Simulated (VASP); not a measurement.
La4Mg7Au4 (a cell with a defect): single point with PBE

La4Mg7Au4 (a cell with a defect):

```
Au La Mg
1.0
     9.02202    0.00000    0.00000
     2.25550   -5.29772    0.00000
     0.00000    0.00000   -8.08095
Au La Mg
4 4 7
Cartesian
  4.5811 -2.2872 -6.3134
  2.2081 -3.0058 -1.7569
  9.0206 -2.4577 -5.9492
  6.8243 -2.8402 -2.0907
  2.2828 -4.7300 -6.2743
  4.5248 -0.6214 -1.8409
  6.5826 -4.5591 -5.7955
  9.2076 -0.6973 -2.2768
  2.2161 -1.5589 -7.5215
  4.5837 -3.7523 -0.5692
  2.9650 -2.3302 -4.2098
  6.8625 -1.5453 -7.6813
  9.0920 -3.8117 -3.5520
  8.9398 -3.7386 -0.3767
  6.6731 -1.4869 -4.5077
```

```
Program                : VASP 6.6.1
Task                   : single point
Functional             : PBE
Potentials or basis    : VASP PAW PBE potentials, release 64 (Au, La, Mg)
Cutoff                 : 520 eV
k mesh                 : 2 × 3 × 2
Occupations            : methfessel-paxton, width 0.15 eV
Spin                   : no spin polarisation
Dipole correction      : no
Further INCAR settings : LREAL = Auto; ALGO = Fast; EDIFF = 1e-06; NBANDS = 64
```

```
Pressure               : 0.8 GPa
Largest force          : 0.310 eV/Å
Band gap on the k mesh : none (metal or under the smearing width)
```

Forces on the atoms (eV/Å):
```
Au   0.012 -0.023  0.046
Au   0.018  0.002 -0.037
Au   0.029 -0.002  0.005
Au   0.021 -0.023  0.024
La   0.019 -0.041  0.008
La   0.028 -0.036 -0.015
La   0.027  0.012 -0.027
La  -0.007  0.000  0.049
Mg   0.032 -0.045 -0.018
Mg   0.017  0.012  0.015
Mg  -0.232  0.183 -0.092
Mg   0.004 -0.024  0.014
Mg  -0.003 -0.006  0.022
Mg   0.024  0.007  0.007
Mg   0.009 -0.017 -0.002
```

Stress tensor (GPa, compression positive):
```
0.31 0.27 0.44
0.27 1.37 0.59
0.44 0.59 0.78
```

Levels at points of the mesh, in eV from the Fermi level:
| k point | band 47 | band 48 | band 49 | band 50 | band 51 | band 52 | band 53 | band 54 | band 55 | band 56 |
| --- | --- | --- | --- | --- | --- | --- | --- | --- | --- | --- |
| (0.00, 0.00, 0.00) | -0.86 | -0.57 | -0.54 | -0.21 | -0.19 | -0.06 | 0.36 | 0.44 | 0.54 | 0.65 |
| (0.50, 0.00, 0.00) | -0.65 | -0.56 | -0.49 | -0.45 | -0.25 | 0.00 | 0.01 | 0.26 | 0.44 | 0.58 |
| (0.00, 0.00, 0.50) | -0.75 | -0.63 | -0.49 | -0.36 | -0.17 | -0.02 | 0.10 | 0.24 | 0.37 | 0.48 |
| (0.50, 0.00, 0.50) | -1.14 | -0.66 | -0.42 | -0.31 | -0.25 | 0.09 | 0.20 | 0.31 | 0.57 | 0.63 |

Wall time 12 min on 1 thread of Intel(R) Xeon(R) 6975P-C (Granite Rapids) (shared host), peak memory 0.55 GiB.

Caveat: the k mesh is coarse (spacing up to 0.40 Å⁻¹), so the values aren't converged. The run has no spin-orbit coupling, so splittings on Au, La are missing.
